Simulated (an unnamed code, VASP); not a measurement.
## Pa: VASP beside the unnamed code

Aim: how closely do two programs agree when they are given the same cell, functional and k mesh? The structure shown is the end of the VASP relaxation below.

Calculated with the unnamed code; plane waves, with VASP 6.6.1 beside it; single point at PBE.

**1. Starting point**

Symmetry: I4/mmm, No. 139, tetragonal system. The conventional cell has a = 3.945 Å, b = 3.945 Å, c = 3.205 Å, α = 90.00°, β = 90.00°, γ = 90.00°. Nearest to Pa lie 10 Pa at 3.21 to 3.22 Å.

**2. VASP: relaxation, PBE**

This run makes the geometry at which the two programs are then compared.

Lines of VASP's logs that name or quote its potential files are left out.

Contents of INCAR:

```
SYSTEM = Pa
PREC = Accurate
ENCUT = 520
EDIFF = 1E-07
NELM = 100
ISMEAR = 1
SIGMA = 0.15
LREAL = .FALSE.
ALGO = Normal
GGA = PE
NBANDS = 12
LASPH = .TRUE.
LORBIT = 11
LWAVE = .FALSE.
LCHARG = .FALSE.
KPAR = 4
IBRION = 2
NSW = 50
ISIF = 4
EDIFFG = -0.005
```

Contents of POSCAR:

```
Pa
1.0
   -1.9625000000      1.9625000000      1.6190000000
    1.9625000000     -1.9625000000      1.6190000000
    1.9625000000      1.9625000000     -1.6190000000
Pa
1
Direct
    0.0000000000      0.0000000000      0.0000000000
```

Contents of KPOINTS:

```
Automatic mesh
0
Gamma
18 18 18
0 0 0
```

Potentials, in the order of the species: Pa (PBE family, release 64).

Command:

```sh
$ mpirun -np 4 vasp_std
```

Numbers of over 12 decimals in the logs are rounded to 6 here.

Output:

```text
[banner, memory and clock lines left out]
running    4 mpi-ranks, on    1 nodes
 distrk:  each k-point on    1 cores,    4 groups
 distr:  one band on    1 cores,    1 groups

 POSCAR found type information on POSCAR Pa
 POSCAR found :  1 types and       1 ions
 LDA part: xc-table for (Slater+PW92), standard interpolation
 POSCAR, INCAR and KPOINTS ok, starting setup
 FFT: planning ... GRIDC
 FFT: planning ... GRID_SOFT
 FFT: planning ... GRID
 WAVECAR not read
 entering main loop
       N       E                     dE             d eps       ncg     rms          rms(c)
DAV:   1     0.108265493796E+03    0.10827E+03   -0.54579E+03 11536   0.113E+03
DAV:   2    -0.403942449489E+00   -0.10867E+03   -0.10452E+03 13556   0.245E+02
DAV:   3    -0.887888012567E+01   -0.84749E+01   -0.80403E+01 14628   0.822E+01
DAV:   4    -0.958682952576E+01   -0.70795E+00   -0.67181E+00 21044   0.193E+01
DAV:   5    -0.959915081097E+01   -0.12321E-01   -0.12298E-01 17512   0.243E+00    0.252E+01
DAV:   6    -0.940927238710E+01    0.18988E+00   -0.71864E-01 18580   0.692E+00    0.133E+01
DAV:   7    -0.939084969329E+01    0.18423E-01   -0.55138E-02 19496   0.151E+00    0.381E+00
DAV:   8    -0.939068148774E+01    0.16821E-03   -0.59527E-03 19128   0.641E-01    0.180E-01
DAV:   9    -0.939062463379E+01    0.56854E-04   -0.50790E-04 18508   0.221E-01    0.773E-02
DAV:  10    -0.939062312247E+01    0.15113E-05   -0.18846E-04 17500   0.127E-01    0.223E-02
DAV:  11    -0.939061824838E+01    0.48741E-05   -0.30753E-05 17920   0.560E-02    0.434E-03
DAV:  12    -0.939061810585E+01    0.14253E-06   -0.12588E-06 18084   0.106E-02    0.177E-03
DAV:  13    -0.939061815075E+01   -0.44905E-07   -0.33643E-08 10140   0.218E-03
   1 F= -.93906182E+01 E0= -.93904908E+01  d E =-.939062E+01
 curvature:   0.00 expect dE= 0.000E+00 dE for cont linesearch  0.000E+00
 trial: gam= 0.00000 g(F)=  0.117E-63 g(S)=  0.573E-02 ort = 0.000E+00 (trialstep = 0.100E+01)
 search vector abs. value=  0.573E-02
 bond charge predicted
       N       E                     dE             d eps       ncg     rms          rms(c)
DAV:   1    -0.941618601213E+01   -0.25568E-01   -0.89769E-01 12224   0.146E+01    0.101E+00
DAV:   2    -0.939663833573E+01    0.19548E-01   -0.84007E-02 15612   0.363E+00    0.346E-01
DAV:   3    -0.939250089961E+01    0.41374E-02   -0.16024E-02 18796   0.124E+00    0.225E-01
DAV:   4    -0.939254051879E+01   -0.39619E-04   -0.85762E-04 17324   0.302E-01    0.930E-02
DAV:   5    -0.939252230960E+01    0.18209E-04   -0.10408E-04 15416   0.109E-01    0.109E-02
DAV:   6    -0.939252236057E+01   -0.50977E-07   -0.83655E-06 18152   0.248E-02    0.980E-03
DAV:   7    -0.939252254155E+01   -0.18097E-06   -0.31501E-07 15276   0.582E-03    0.239E-03
DAV:   8    -0.939252255579E+01   -0.14240E-07   -0.67418E-08 10024   0.362E-03
   2 F= -.93925226E+01 E0= -.93923264E+01  d E =-.190441E-02
 trial-energy change:   -0.001904  1 .order   -0.001810   -0.005732    0.002111
 step:   0.7445(harm=  0.7308)  dis= 0.00000  next Energy=    -9.392791 (dE=-0.217E-02)
 bond charge predicted
       N       E                     dE             d eps       ncg     rms          rms(c)
DAV:   1    -0.939438048849E+01   -0.18579E-02   -0.59551E-02 12236   0.373E+00    0.258E-01
DAV:   2    -0.939306400671E+01    0.13165E-02   -0.54499E-03 15896   0.939E-01    0.888E-02
DAV:   3    -0.939279149594E+01    0.27251E-03   -0.10529E-03 18604   0.314E-01    0.565E-02
DAV:   4    -0.939279471687E+01   -0.32209E-05   -0.64492E-05 17768   0.844E-02    0.198E-02
DAV:   5    -0.939279268664E+01    0.20302E-05   -0.68635E-06 14944   0.279E-02    0.402E-03
DAV:   6    -0.939279274474E+01   -0.58094E-07   -0.72358E-07 18284   0.731E-03
   3 F= -.93927927E+01 E0= -.93926115E+01  d E =-.217459E-02
 curvature:  -0.36 expect dE=-0.500E-07 dE for cont linesearch -0.500E-07
 trial: gam= 0.00000 g(F)=  0.586E-63 g(S)=  0.137E-06 ort =-0.280E-04 (trialstep = 0.949E+00)
 search vector abs. value=  0.137E-06
 reached required accuracy - stopping structural energy minimisation
```

From OUTCAR (step 2):

```text
ion  position               nearest neighbor table
   1  0.000  0.000  0.000-

  LATTYP: Found a body centered tetragonal cell.
 ALAT       =     3.9250000000
 C/A-ratio  =     0.8249681529

 Subroutine GETGRP returns: Found 16 space group operations
 (whereof 16 operations were pure point group operations)

The static configuration has the point symmetry D_4h.

 Found    480 irreducible k-points:

   k-points           NKPTS =    480   k-points in BZ     NKDIM =    480   number of bands    NBANDS=     12

   dimension x,y,z NGX =    24 NGY =   24 NGZ =   24
   dimension x,y,z NGXF=    48 NGYF=   48 NGZF=   48

   ENCUT  =  520.0 eV  38.22 Ry    6.18 a.u.   5.97  5.97  5.97*2*pi/ulx,y,z

   NELECT =      13.0000    total number of electrons

 k-points in reciprocal lattice and weights: Automatic mesh
   0.00000000  0.00000000  0.00000000       0.000
   0.05555556  0.00000000 -0.00000000       0.001
   0.11111111  0.00000000 -0.00000000       0.001
   0.16666667  0.00000000 -0.00000000       0.001
   0.22222222  0.00000000 -0.00000000       0.001
   0.27777778  0.00000000 -0.00000000       0.001
   0.33333333  0.00000000  0.00000000       0.001
   0.38888889 -0.00000000  0.00000000       0.001
   0.44444444  0.00000000 -0.00000000       0.001
[...]
-0.44444444 -0.44444444  0.44444444       0.000
   0.50000000  0.50000000  0.50000000       0.000

 average (electrostatic) potential at core
       1 -83.1910

 E-fermi :  12.7893

 k-point     1 :       0.0000    0.0000    0.0000
  band No.  band energies     occupation
    ...
      4      -3.3111      2.00000
      5       8.1478      2.00000
      6      12.4341      2.00410
      7      12.4341      2.00410
      8      12.5314      2.03542
      9      13.4548     -0.00000
     10      14.6371     -0.00000
     11      14.6371     -0.00000
     12      15.3801     -0.00000

 k-point     2 :       0.0556    0.0000   -0.0000
  band No.  band energies     occupation
    ...
      4      -3.4313      2.00000
      5       8.3806      2.00000
      6      12.2992      2.00004
      7      12.3657      2.00048
      8      12.6700      1.97766
      9      13.4277     -0.00000
     10      14.6005     -0.00000
     11      14.6474     -0.00000
     12      15.0592     -0.00000

 k-point     3 :       0.1111    0.0000   -0.0000
  band No.  band energies     occupation
    ...
      3      -3.9940      2.00000
      4      -3.6470      2.00000
      5       8.9997      2.00000
      6      12.1027      2.00000
      7      12.1991      2.00000
      8      12.8651      0.25355
      9      13.3620     -0.00000
     10      14.5290     -0.00000
     11      14.6797     -0.00000
     12      14.7117     -0.00000

  Total       -0.0485949     -0.0485949     -0.0465295      0.0000000      0.0000000      0.0000000
  in kB       -3.1215843     -3.1215843     -2.9889108      0.0000000      0.0000000      0.0000000
  external PRESSURE =      -3.0773598 kB  Pullay stress =       0.0000000 kB

  energy-cutoff  :      520.00
  volume of cell :       24.94
      direct lattice vectors                 reciprocal lattice vectors
    -1.972469588  1.972469588  1.602675315     0.000000000  0.253489333  0.311978350
     1.972469588 -1.972469588  1.602675315     0.253489333  0.000000000  0.311978350
     1.972469588  1.972469588 -1.602675315     0.253489333  0.253489333  0.000000000

 POSITION                                       TOTAL-FORCE (eV/Angst)
 -----------------------------------------------------------------------------------
      0.00000      0.00000      0.00000         0.000000     -0.000000      0.000000
 -----------------------------------------------------------------------------------
    total drift:                               -0.000000      0.000000      0.000000

  FREE ENERGIE OF THE ION-ELECTRON SYSTEM (eV)
  ---------------------------------------------------
  free  energy   TOTEN  =        -9.3927927447 eV

  energy  without entropy=       -9.3922490951  energy(sigma->0) =       -9.39261153

 reached required accuracy - stopping structural energy minimisation

 total charge
# of ion       s       p       d       f       tot
--------------------------------------------------
    1        2.247   5.765   1.703   1.350  11.065

[... 3 further parts left out ...]
```

**3. The unnamed code: single point, PBE**

The unnamed code runs on its default PAW (the set named soft_2) files.

The same cell, functional, mesh and smearing now go to the unnamed code, which takes its cutoff from its data sets.

Contents of input.yaml:

```yaml
crystal:
  lattice:
    - [-1.97246959, 1.97246959, 1.60267531]
    - [1.97246959, -1.97246959, 1.60267531]
    - [1.97246959, 1.97246959, -1.60267531]
  atoms:
    - { symbol: Pa, position: [0.0, 0.0, 0.0] }
hamiltonian:
  xc: pbe
  pseudopotentials: { kind: paw }
kpoints:
  mp_grid: { grid: [18, 18, 18] }
scf:
  occupations: { method: methfessel_paxton, width: 0.15 }
  n_extra_bands: 4
output:
  forces: true
  stress: true
  eigenvalues: true
```

Command:

```sh
$ dft run input.yaml --threads 2 --pin off --max-ram 4608MiB --backend cpu --events-out ev --progress --plain --runs-dir out
```

Output:

```text
scf.n_extra_bands = 4 over 7 filled bands (N_el = 13.0): the run solves 11 bands
Engine: dft, x86_64-unknown-linux-gnu
Pseudopotentials: kind: paw
Pseudopotential: Pa, paw, valence charge 13, recommended cutoff 420 eV (normal), Pa.paw
Functional definition: PBE
  parameter kappa = 0.804
  parameter beta = 0.066725
  exchange = pbe_x(kappa = kappa, mu = beta*pi^2/3)
  correlation = pbe_c(beta = beta)
Crystal: 1 atoms, lattice volume = 24.942 Å³
Basis set: ecut = 420 eV, 513 PW (Γ), exchange–correlation on 48×48×48 points (8 copies of the dense FFT grid, shifted against one another)
Bands: 11, of which v1, the nominal top of the filled ones, is band 7 counted from 1 (6 counted from 0)
Symmetry: 16 space group operations
Space group: I4/mmm (ITA 139), of the structure as read, at distance tolerance 2.9e-5 Å
k-points: 480 of 5832
Non-local potential: Pa, projectors of the file, l = 0: 3, l = 1: 2, l = 2: 2, l = 3: 3
PAW form: soft (Blöchl's): semilocal exchange-correlation on the pseudo side does not see the compensation charge
PAW one-centre angular grid: Pa, 590 points (default); XC on 64 Gauss nodes
Initial density: superposition of atomic densities (neutral atoms: chi_scale 0, normalization atom), corrected by the library's trained network
Initial wavefunctions: pseudopotential atomic-orbital guess
Functional: x = pbe(κ = 0.804, μ = 0.219515), c = pbe(β = 0.066725)
SCF iter   1: F=—  HF=-13647.802173 eV  |F-HF|=—  |Δ(HF+E_count)|=         —  Δρ=1.13e-2  dr2=1.10e-2  ethr=1.77e-3  ⟨swp⟩=5.0  Hψ=25326  notcnv=0
preconditioner: auto → none  [metal: Δε(μ)=0.002 eV  Ē_g=11.744 eV  σ=0.150 eV  W_gap=0.01  n_scr=4 (ndim 8)  ℏωp=24.7 eV  f_vac=0.000  D(μ)=2.63/eV (n_scr^D=34)  sad-step TF]
SCF iter   2: F=—  HF=-13647.806592 eV  |F-HF|=—  |Δ(HF+E_count)|=   4.42e-3  S|Δr|=    0.00e0  Δρ=6.33e-3  dr2=2.85e-3  ethr=8.42e-5  ⟨swp⟩=1.4  Hψ=9708  notcnv=0
SCF iter   3: F=—  HF=-13647.808799 eV  |F-HF|=—  |Δ(HF+E_count)|=   2.21e-3  S|Δr|=    0.00e0  Δρ=1.13e-3  dr2=3.17e-4  ethr=2.19e-5  ⟨swp⟩=1.8  Hψ=6325  notcnv=0
SCF iter   4: F=—  HF=-13647.808763 eV  |F-HF|=—  |Δ(HF+E_count)|=   3.58e-5  S|Δr|=    0.00e0  Δρ=5.72e-4  dr2=8.18e-5  ethr=2.44e-6  ⟨swp⟩=2.2  Hψ=8239  notcnv=0
SCF iter   5: F=—  HF=-13647.808759 eV  |F-HF|=—  |Δ(HF+E_count)|=   3.46e-6  S|Δr|=    0.00e0  Δρ=2.48e-4  dr2=1.60e-5  ethr=6.29e-7  ⟨swp⟩=1.9  Hψ=6185  notcnv=0
SCF iter   6: F=—  HF=-13647.808757 eV  |F-HF|=—  |Δ(HF+E_count)|=   2.41e-6  S|Δr|=    0.00e0  Δρ=4.54e-5  dr2=5.32e-7  ethr=1.23e-7  ⟨swp⟩=2.4  Hψ=7289  notcnv=0
SCF iter   7: F=-13647.808757 eV  HF=-13647.808757 eV  |F-HF|=6.24e-10  |Δ(HF+E_count)|=   1.04e-7  S|Δr|=    0.00e0  Δρ=2.53e-6  dr2=1.02e-9  ethr=7.69e-10  ⟨swp⟩=5.3  Hψ=25028  notcnv=0
SCF 1 converged in 7 iterations: F = -13647.808757 eV  dr2 = 1.02e-9
  greatest PAW one-centre occupation: 0.985 electrons in one spin orbital (limit 2), on the Pa atom at site 0 (counted from 0), in its partial waves of l = 0
SCF converged after 7 iterations
Stability not checked: this state was not tested for a lower state beside it, because cold or Methfessel-Paxton smearing, or corrected tetrahedra, fill the levels in a way that the test cannot read (fill_not_monotonic; see scf.lower_state_search)
Free energy (F): -13647.808757 eV
Harris-Foulkes:  -13647.808757 eV  (|F-HF|=6.24e-10)
Internal energy: -13647.808116 eV  (E = F + TS)
E sigma→0 (E₀):  -13647.808597 eV
Entropy (-TS):   -0.000641 eV (-0.641 meV/atom)
Fermi energy:    20.068004 eV
--- Per-component energies (eV) ---
  E_band       = 62.245355
  E_kinetic    = 251.600887
  E_local      = -285.460005  (includes V_loc(G=0)·N_el)
  E_nonlocal   = 189.947797
  E_hartree    = 93.507449
  E_xc         = -236.522229
  E_vxc        = -180.418508  (∫ρ·V_xc dr)
  E_paw        = -12460.184199  (= ΣΔE_a)
  E_vpaw       = -100.439203  (= ΣTr[D̂ρ^β])
  E_aug_tail   = 0.000003  (compensation charges beyond the density's cutoff)
  E_ewald      = -1200.697820
  E_smearing   = -0.000641  (= −TS)
  E_closure    = 0.000000  (closes the sum)
  Σ components = -13647.808757   (vs F -13647.808757, Δ=0.00e0)
--- Forces (eV/Å), atoms counted from 1 ---
  atom   1  Pa     0.00000000     0.00000000     0.00000000
  max |Σ_I F_I| component: 2.10e-31 eV/Å
--- Stress (GPa, compression-positive) ---
       -0.581291       0.000000       0.000000
        0.000000      -0.581291      -0.000000
        0.000000      -0.000000      -0.675556
  P = ⅓ Tr σ = -0.6127 GPa (-6.127 kbar)
--- Band table (eV; the first three rows and the last of 480) ---
  k-point 0: bands = [... 3 lower, 4.0174, 15.4681, 19.7010, 19.7010, 19.8350, 20.7156, 21.8916, 21.8916]
  k-point 1: bands = [... 3 lower, 3.9915, 15.6490, 19.5403, 19.6960, 20.0413, 20.7273, 21.8847, 21.8881]
  k-point 2: bands = [... 3 lower, 3.9179, 16.1152, 19.4102, 19.6820, 20.3235, 20.7623, 21.8824, 21.9018]
  k-point 479: bands = [... 3 lower, 2.3804, 16.0620, 16.7993, 20.6077, 21.1781, 21.1781, 21.5092, 22.2826]
```

It took 3.1 s on 2 threads of Intel Xeon 6975P-C (Granite Rapids), shared host; peak memory 0.45 GiB; 5.5 s of CPU time.

The run ends at a pressure of -0.61 GPa.

**4. Differences**

Known differences besides the potentials themselves: the cutoff is 420 eV in the unnamed code and 520 eV in VASP. Total energies have different zeros and are not compared.

Compared:

| quantity | unnamed code | VASP | difference |
| --- | --- | --- | --- |
| pressure (GPa) | -0.61 | -0.31 | -0.30 |

**5. Summary of results**

* difference in pressure (single point, PBE): -0.30 GPa

In words: The difference in pressure is -0.30 GPa (single point, PBE), within the 1 GPa picked in this series as the mark of a large difference. How closely two codes agree says nothing of how well the functional describes the real material.

[Lines on the potential files, build, host, timing and source positions are cut from VASP's logs without a mark.]

[Logs are printed without paths, hosts, clocks, repeated set-up lines and the standing remarks that a program may print on its own settings, such as how far it seeks lower states.]

[Hosts, paths, dates, database ids (printed as entryN), source tags and the programs' standing remarks are cut or masked in the printed files.]
